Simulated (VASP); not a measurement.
# Li3ClO (Cmmm) in VASP: a series of runs, part 2 of 2

VASP 6.6.1. The steps go on from the part before.

## 5. Single point, PBEsol (strain +0.0050 x Voigt [0, 0, 0, 1, 0, 0])

The input, INCAR:

```
SYSTEM = Li3ClO
PREC = Accurate ; ENCUT = 520
EDIFF = 1E-6 ; ISMEAR = 0
SIGMA = 0.05 ; LREAL = .False.
LASPH = .True. ; NELM = 60
ALGO = Normal ; ISIF = 2
LWAVE = .False. ; LCHARG = .False.
GGA = PS ; NBANDS = 19
```

The input, KPOINTS:

```
Automatic mesh
0
Gamma
  6 6 6
  0 0 0
```

The input, POSCAR:

```
Li3ClO
1.0
    3.9083370000      0.0000000000      0.0000000000
    0.0000000000      3.9083370000      0.0097708425
    0.0000000000      0.0097708425      3.9083370000
Li Cl O
3 1 1
Direct
    0.0000000000      0.5000000000      0.5000000000
    0.5000000000      0.0000000000      0.5000000000
    0.5000000000      0.5000000000      0.0000000000
    0.0000000000      0.0000000000      0.0000000000
    0.5000000000      0.5000000000      0.5000000000
```

Potentials or basis: VASP PAW PBE potentials, release 64 (Li_sv, Cl, O).

Launch:

```console
$ cat potpaw_PBE.64/Li_sv/POTCAR potpaw_PBE.64/Cl/POTCAR potpaw_PBE.64/O/POTCAR > POTCAR
$ mpirun -np 1 vasp_std > vasp.out
```

OUTCAR:

```text
SYSTEM = Li3ClO
   PREC = Accurate
   ENCUT = 520
   EDIFF = 1E-6
   ISMEAR = 0
   LREAL = .False.
   LASPH = .True.
   NELM = 60
   ISIF = 2
   GGA = PS

 ion  position               nearest neighbor table
   1  0.000  0.500  0.500-   5 1.95   5 1.95
   2  0.500  0.000  0.500-   5 1.95   5 1.95
   3  0.500  0.500  0.000-   5 1.95   5 1.95
   4  0.000  0.000  0.000-
   5  0.500  0.500  0.500-   1 1.95   1 1.95   3 1.95   3 1.95   2 1.95   2 1.95

  LATTYP: Found a base centered orthorhombic cell.
 ALAT       =     5.5134051337
 B/A-ratio  =     1.0050125313
 C/A-ratio  =     0.7088789786

  Lattice vectors:

 A1 = (   0.0000000000,  -0.0097708425,  -3.9083370000)
 A2 = (   0.0000000000,   3.9083370000,   0.0097708425)
 A3 = (   3.9083370000,   0.0000000000,   0.0000000000)

Analysis of symmetry for initial positions (statically):
=====================================================================
 Subroutine PRICEL returns:
 Original cell was already a primitive cell.

 Routine SETGRP: Setting up the symmetry group for a
 base centered orthorhombic supercell.

 Subroutine GETGRP returns: Found  8 space group operations
 (whereof  8 operations were pure point group operations)
 out of a pool of  8 trial point group operations.

The static configuration has the point symmetry D_2h.

Analysis of symmetry for dynamics (positions and initial velocities):
=====================================================================
 Subroutine PRICEL returns:
 Original cell was already a primitive cell.

 Routine SETGRP: Setting up the symmetry group for a
 base centered orthorhombic supercell.

 Subroutine GETGRP returns: Found  8 space group operations
 (whereof  8 operations were pure point group operations)
 out of a pool of  8 trial point group operations.

The dynamic configuration has the point symmetry D_2h.

 Subroutine INISYM returns: Found  8 space group operations
 (whereof  8 operations are pure point group operations),
 and found     1 'primitive' translations

----------------------------------------------------------------------------------------

                                     Primitive cell

  volume of cell :      59.6999

  direct lattice vectors                    reciprocal lattice vectors
     3.908337000  0.000000000  0.000000000     0.255863299  0.000000000  0.000000000
     0.000000000  3.908337000  0.009770842     0.000000000  0.255864899 -0.000639662
     0.000000000  0.009770842  3.908337000     0.000000000 -0.000639662  0.255864899

  length of vectors
     3.908337000  3.908349214  3.908349214     0.255863299  0.255865698  0.255865698

  position of ions in fractional coordinates (direct lattice)
     0.000000000  0.500000000  0.500000000
     0.500000000  1.000000000  0.500000000
     0.500000000  0.500000000  1.000000000
     0.000000000  0.000000000  0.000000000
     0.500000000  0.500000000  0.500000000

  ion indices of the primitive-cell ions
   primitive index   ion index
                 1           1
                 2           2
                 3           3
                 4           4
                 5           5

----------------------------------------------------------------------------------------

 KPOINTS: Automatic mesh

Automatic generation of k-mesh.
 Grid dimensions read from file:
 generate k-points for:    6    6    6

 Generating k-lattice:

  Cartesian coordinates                     Fractional coordinates (reciprocal lattice)
     0.042643883  0.000000000  0.000000000     0.166666667  0.000000000  0.000000000
     0.000000000  0.042644150 -0.000106610     0.000000000  0.166666667  0.000000000
     0.000000000 -0.000106610  0.042644150     0.000000000  0.000000000  0.166666667

  Length of vectors
     0.042643883  0.042644283  0.042644283

  Shift w.r.t. Gamma in fractional coordinates (k-lattice)
     0.000000000  0.000000000  0.000000000

 Subroutine IBZKPT returns following result:
 ===========================================

 Found     52 irreducible k-points:

 Following reciprocal coordinates:
            Coordinates               Weight
  0.000000  0.000000  0.000000      1.000000
  0.166667  0.000000  0.000000      2.000000
  0.333333  0.000000  0.000000      2.000000
  0.500000  0.000000  0.000000      1.000000
  0.000000  0.166667  0.000000      4.000000
  0.166667  0.166667  0.000000      8.000000
[... 16 lines left out ...]
  0.333333  0.333333  0.166667      8.000000
  0.500000  0.333333  0.166667      4.000000
 [... further k-points ...]
   k-points           NKPTS =     52   k-points in BZ     NKDIM =     52   number of bands    NBANDS=     19
   number of dos      NEDOS =    301   number of ions     NIONS =      5
   total plane-waves  NPLWV =  27000
   dimension x,y,z NGX =    30 NGY =   30 NGZ =   30
   dimension x,y,z NGXF=    60 NGYF=   60 NGZF=   60
   ions per type =               3   1   1
   NGX,Y,Z   is equivalent  to a cutoff of  12.76, 12.76, 12.76 a.u.
   NGXF,Y,Z  is equivalent  to a cutoff of  25.52, 25.52, 25.52 a.u.
 SYSTEM =  Li3ClO
   PREC   = accura    normal or accurate (medium, high low for compatibility)
   ISTART =      0    job   : 0-new  1-cont  2-samecut
   ICHARG =      2    charge: 1-file 2-atom 10-const
   ISPIN  =      1    spin polarized calculation?
   LNONCOLLINEAR =      F non collinear calculations
   LSORBIT =      F    spin-orbit coupling
   LASPH  =      T    aspherical Exc in radial PAW
   ENCUT  =  520.0 eV  38.22 Ry    6.18 a.u.   7.27  7.27  7.27*2*pi/ulx,y,z
   NELM   =     60;   NELMIN=  2; NELMDL= -5     # of ELM steps
   EDIFF  = 0.1E-05   stopping-criterion for ELM
   LREAL  =      F    real-space projection
   EDIFFG = 0.1E-04   stopping-criterion for IOM
   NSW    =      0    number of steps for IOM
   IBRION =     -1    ionic relax: 0-MD 1-quasi-New 2-CG
   NFREE  =      0    steps in history (QN), initial steepest desc. (CG)
   ISIF   =      2    stress and relaxation
   ISYM   =      2    0-nonsym 1-usesym 2-fastsym
   POTIM  = 0.5000    time-step for ionic-motion
   TEBEG  =    0.0;   TEEND  =   0.0 temperature during run
   PSTRESS=    0.0 pullay stress
   NELECT =      22.0000    total number of electrons
   NUPDOWN=      -1.0000    fix difference up-down
   EMIN   =  10.00;   EMAX   =-10.00  energy-range for DOS
   EFERMI =   0.00;   METHOD = LEGACY
   ISMEAR =     0;   SIGMA  =   0.05  broadening in eV -4-tet -1-fermi 0-gaus
   EFERMI_NEDOS =   21; number of points for ismear=-14 and -15
   IALGO  =     38    algorithm
   IMIX   =      4    mixing-type and parameters
     AMIX     =   0.40;   BMIX     =  1.00
     AMIX_MAG =   1.60;   BMIX_MAG =  1.00
  volume/ion in A,a.u.               =      11.94        80.57
  Fermi-wavevector in a.u.,A,eV,Ry     =   1.173702  2.217976 18.743074  1.377577
  Thomas-Fermi vector in A             =   2.310111
   LORBIT       =      0    0 simple, 1 ext, 2 COOP (PROOUT), +10 PAW based schemes
   GGA     = PS    functional components
   LHFCALC =     F    Hartree Fock is set to
   AEXX    =    0.0000 exact exchange contribution
   IVDW    =     0    specifies the selected vdW correction
   LEPSILON=     F    determine dielectric tensor
   LRPA    =     F    only Hartree local field effects (RPA)
 non-spin polarized calculation
 Gauss-broadening in eV      SIGMA  =   0.05
  energy-cutoff  :      520.00
  volume of cell :       59.70
 maximum number of plane-waves:      1628
 NGX is ok and might be reduce to    30
   NGX = 15   NGY = 15   NGZ = 15

 number of electron      21.9999974 magnetization

 Free energy of the ion-electron system (eV)
  ---------------------------------------------------
  ext. energy  EPLUGINS =         0.00000000
  ---------------------------------------------------
  free energy    TOTEN  =       -22.30045288 eV

  energy without entropy =      -22.30045288  energy(sigma->0) =      -22.30045288

 E-fermi :   1.9605     XC(G=0):  -9.2678

 val. band max:        1.6341336635   @ k =   0.0000   0.5000   0.5000
 cond. band min:       6.2379942212   @ k =   0.0000   0.0000   0.0000
 fundamental gap:      4.6038605577
 Fermi energy:         1.9605422393

 k-point     1 :       0.0000    0.0000    0.0000
  band No.  band energies     occupation
      1     -41.2151      2.00000
      2     -41.1455      2.00000
      3     -41.1455      2.00000
      4     -13.4048      2.00000
      5     -12.5337      2.00000
      6      -1.3600      2.00000
[... 505 lines left out ...]
      6      -2.1855      2.00000
[... 11 lines left out ...]
     18      14.9010      0.00000
     19      15.7083      0.00000

 [... further k-points ...]
[... 5 lines left out ...]
  --------------------------------------------------------------------------------------
  -------------------------------------------------------------------------------------
  Total       -0.9807358     -0.9807938     -0.9807938      0.0000000     -0.0795857      0.0000000
  in kB      -26.3202087    -26.3217643    -26.3217643      0.0000000     -2.1358591      0.0000000
  external PRESSURE =     -26.3212458 kB  Pullay stress =       0.0000000 kB

 VOLUME and BASIS-vectors are now :
 -----------------------------------------------------------------------------
  energy-cutoff  :      520.00
  volume of cell :       59.70
      direct lattice vectors                 reciprocal lattice vectors
     3.908337000  0.000000000  0.000000000     0.255863299  0.000000000  0.000000000
     0.000000000  3.908337000  0.009770842     0.000000000  0.255864899 -0.000639662
     0.000000000  0.009770842  3.908337000     0.000000000 -0.000639662  0.255864899

 POSITION                                       TOTAL-FORCE (eV/Angst)
 -----------------------------------------------------------------------------------
      0.00000      1.95905      1.95905         0.000000      0.000000      0.000000
      1.95417      0.00489      1.95417         0.000000      0.000000      0.000000
      1.95417      1.95417      0.00489         0.000000     -0.000000      0.000000
      0.00000      0.00000      0.00000         0.000000      0.000000      0.000000
      1.95417      1.95905      1.95905         0.000000      0.000000      0.000000
 -----------------------------------------------------------------------------------
    total drift:                                0.000000      0.000000      0.000000

  FREE ENERGIE OF THE ION-ELECTRON SYSTEM (eV)
  ---------------------------------------------------
  free  energy   TOTEN  =       -22.3004528796 eV

  energy  without entropy=      -22.3004528796  energy(sigma->0) =      -22.30045288
```

OSZICAR:

```text
N       E                     dE             d eps       ncg     rms          rms(c)
DAV:   1     0.124649872989E+03    0.12465E+03   -0.10367E+04  1976   0.120E+03
DAV:   2    -0.108718394643E+02   -0.13552E+03   -0.12971E+03  2413   0.281E+02
DAV:   3    -0.256738711477E+02   -0.14802E+02   -0.14719E+02  3681   0.679E+01
DAV:   4    -0.260030994795E+02   -0.32923E+00   -0.32858E+00  2674   0.129E+01
DAV:   5    -0.260141378444E+02   -0.11038E-01   -0.11037E-01  2957   0.178E+00    0.959E+00
DAV:   6    -0.224572969241E+02    0.35568E+01   -0.94093E+00  2204   0.197E+01    0.389E+00
DAV:   7    -0.223981546763E+02    0.59142E-01   -0.10621E+00  2362   0.473E+00    0.288E+00
DAV:   8    -0.223159123382E+02    0.82242E-01   -0.39309E-01  2186   0.382E+00    0.851E-01
DAV:   9    -0.222994913437E+02    0.16421E-01   -0.11188E-01  2515   0.158E+00    0.311E-01
DAV:  10    -0.223009606579E+02   -0.14693E-02   -0.12550E-02  2536   0.598E-01    0.117E-01
DAV:  11    -0.223004307175E+02    0.52994E-03   -0.29256E-03  2677   0.292E-01    0.144E-02
DAV:  12    -0.223004553465E+02   -0.24629E-04   -0.25530E-04  2362   0.914E-02    0.179E-02
DAV:  13    -0.223004530985E+02    0.22480E-05   -0.39737E-05  2457   0.323E-02    0.988E-03
DAV:  14    -0.223004528796E+02    0.21889E-06   -0.29444E-06  2252   0.110E-02
   1 F= -.22300453E+02 E0= -.22300453E+02  d E =-.608217E-22
```

stdout:

```text
POSCAR found type information on POSCAR LiClO
 POSCAR found :  3 types and       5 ions
 scaLAPACK will be used
 -----------------------------------------------------------------------------
|                                                                             |
|                                                                             |
|     You enforced a specific xc type in the INCAR file but a different       |
|     I HOPE YOU KNOW WHAT YOU ARE DOING!                                     |
|                                                                             |
 -----------------------------------------------------------------------------

 LDA part: xc-table for (Slater+PW92), standard interpolation
 POSCAR, INCAR and KPOINTS ok, starting setup
 FFT: planning ... GRIDC
 FFT: planning ... GRID_SOFT
 FFT: planning ... GRID
 WAVECAR not read
 entering main loop
```

It took 58 s on 1 thread of Intel Xeon Platinum 8488C (Sapphire Rapids), shared host; peak memory 0.19 GiB.

What came out:

* Free energy: -22.3005 eV
* Band gap on the k mesh: 4.60 eV (least direct gap 4.70 eV)

Caveat: the cell differs from its parent crystal (strain +0.0050 x Voigt [0, 0, 0, 1, 0, 0]); the cutoff is under 1.25 times the usual one of these potentials, so pressure, stress and relaxed cells hold a basis-set (Pulay) error; the PAW data sets were made with another functional, which shifts forces and pressure a little.

## 6. Single point, PBEsol (strain +0.0175 x Voigt [0, 0, 0, 1, 0, 0])

The input, INCAR:

```
PREC = Accurate
ENCUT = 520
EDIFF = 1E-7
ISMEAR = 0
SIGMA = 0.05
LREAL = False
LASPH = True
NELM = 60
ALGO = Normal
ISIF = 2
LWAVE = False
LCHARG = False
GGA = PS
NBANDS = 19
```

The input, KPOINTS:

```
regular mesh
0
Gamma
  6 6 6
```

Edit POSCAR of step 5 so:

```diff
@@ -3,4 +3,4 @@
     3.9083370000      0.0000000000      0.0000000000
-    0.0000000000      3.9083370000      0.0097708425
-    0.0000000000      0.0097708425      3.9083370000
+    0.0000000000      3.9083370000      0.0341979488
+    0.0000000000      0.0341979488      3.9083370000
 Li Cl O
```

Potentials or basis: VASP PAW PBE potentials, release 64 (Li_sv, Cl, O).

Launch:

```console
$ cat potpaw_PBE.64/Li_sv/POTCAR potpaw_PBE.64/Cl/POTCAR potpaw_PBE.64/O/POTCAR > POTCAR
$ mpirun -np 1 vasp_std > vasp.out
```

Wall time 46 s (1 thread of Intel Xeon Platinum 8488C (Sapphire Rapids), shared host); peak memory 0.19 GiB.

The run converged. Its results:

```yaml
Free_energy: -22.2982 eV
Band_gap_on_the_k_mesh: 4.58 eV (least direct gap 4.68 eV)
```

Levels at points of the mesh, in eV from the valence-band top:
```tsv
k point	band 8	band 9	band 10	band 11	band 12	band 13	band 14	band 15
(0.00, 0.00, 0.00)	-2.98	-0.58	-0.53	-0.48	4.58	6.89	6.89	11.38
(0.50, 0.00, 0.00)	-2.39	-1.12	-1.09	-1.01	6.32	6.38	8.72	8.96
(0.00, 0.50, 0.00)	-2.41	-1.11	-1.11	-1.01	6.32	6.38	8.85	8.85
(0.50, 0.50, 0.00)	-2.20	-0.90	-0.03	-0.03	4.67	6.65	7.81	7.81
(0.00, 0.50, 0.50)	-2.20	-0.90	-0.06	0.00	4.68	6.66	7.74	7.88
(0.50, 0.50, 0.50)	-3.60	-0.75	-0.74	-0.72	8.43	8.54	8.60	8.65
```

Caveat: the cell differs from its parent crystal (strain +0.0175 x Voigt [0, 0, 0, 1, 0, 0]); the cutoff is under 1.25 times the usual one of these potentials, so pressure, stress and relaxed cells hold a basis-set (Pulay) error; the PAW data sets were made with another functional, which shifts forces and pressure a little. A k mesh can miss the band edges.

## 7. Summary

| cell | gap on the mesh (eV) |
| --- | --- |
| a = 3.908 Å, angles 91.1, 90.0, 90.0°, 5 atoms | 4.58 |
| a = 3.908 Å, angles 89.1, 90.0, 90.0°, 5 atoms | 4.59 |
| a = 3.908 Å, angles 90.6, 90.0, 90.0°, 5 atoms | 4.60 |
| a = 3.908 Å, angles 89.7, 90.0, 90.0°, 5 atoms | 4.60 |
| a = 3.908 Å, angles 89.0, 90.0, 90.0°, 5 atoms | 4.58 |

Alike in all rows: task single point; level PBEsol; potentials or basis VASP PAW PBE potentials, release 64 (Li_sv, Cl, O); no spin polarisation; k mesh 6 × 6 × 6; cutoff (eV) 520; smearing gaussian 0.05 eV.

Caveats: the cutoff is under 1.25 times the usual one of these potentials, so pressure, stress and relaxed cells hold a basis-set (Pulay) error; the PAW data sets were made with another functional, which shifts forces and pressure a little.

Absolute energies hang on the potentials; compare differences alone.
